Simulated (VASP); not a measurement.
**Si: single point with PBE**

System: Si, a slab with vacuum.

```
CELL_PARAMETERS angstrom
3.85128 0.00000 0.00000
-1.92564 3.33531 0.00000
0.00000 0.00000 25.34865
ATOMIC_POSITIONS crystal
Si 0.66667 0.33333 0.29587
Si 0.33333 0.66667 0.32748
Si 0.33333 0.66667 0.42142
Si 0.66667 0.33333 0.45303
Si 0.66667 0.33333 0.54697
Si 0.33333 0.66667 0.57858
Si 0.33333 0.66667 0.67252
Si 0.66667 0.33333 0.70413
```

* Program: VASP 6.6.1
* Task: single point
* Functional: PBE
* Potentials or basis: VASP PAW PBE potentials, release 64 (Si)
* Cutoff: 520 eV
* k mesh: 9 × 9 × 1
* Occupations: gaussian, width 0.05 eV
* Spin: no spin polarisation

```
Largest force          : 0.734 eV/Å
Band gap on the k mesh : zero (bands 16 and 17 overlap by 0.34 eV)
```

Forces on the atoms (eV/Å):
```
Si   0.000  0.000  0.575
Si   0.000  0.000 -0.734
Si   0.000  0.000  0.250
Si   0.000  0.000 -0.042
Si   0.000  0.000  0.042
Si   0.000  0.000 -0.250
Si   0.000  0.000  0.734
Si   0.000  0.000 -0.575
```

Levels at points of the mesh, in eV from the Fermi level:
```tsv
k point	band 12	band 13	band 14	band 15	band 16	band 17	band 18	band 19	band 20	band 21
(0.00, 0.00, 0.00)	-0.31	-0.15	-0.15	0.16	0.16	0.67	1.43	1.99	2.52	2.52
```

Run time: 100 s on 1 thread of Intel(R) Xeon(R) 6975P-C (Granite Rapids) (shared host), peak memory 0.43 GiB.
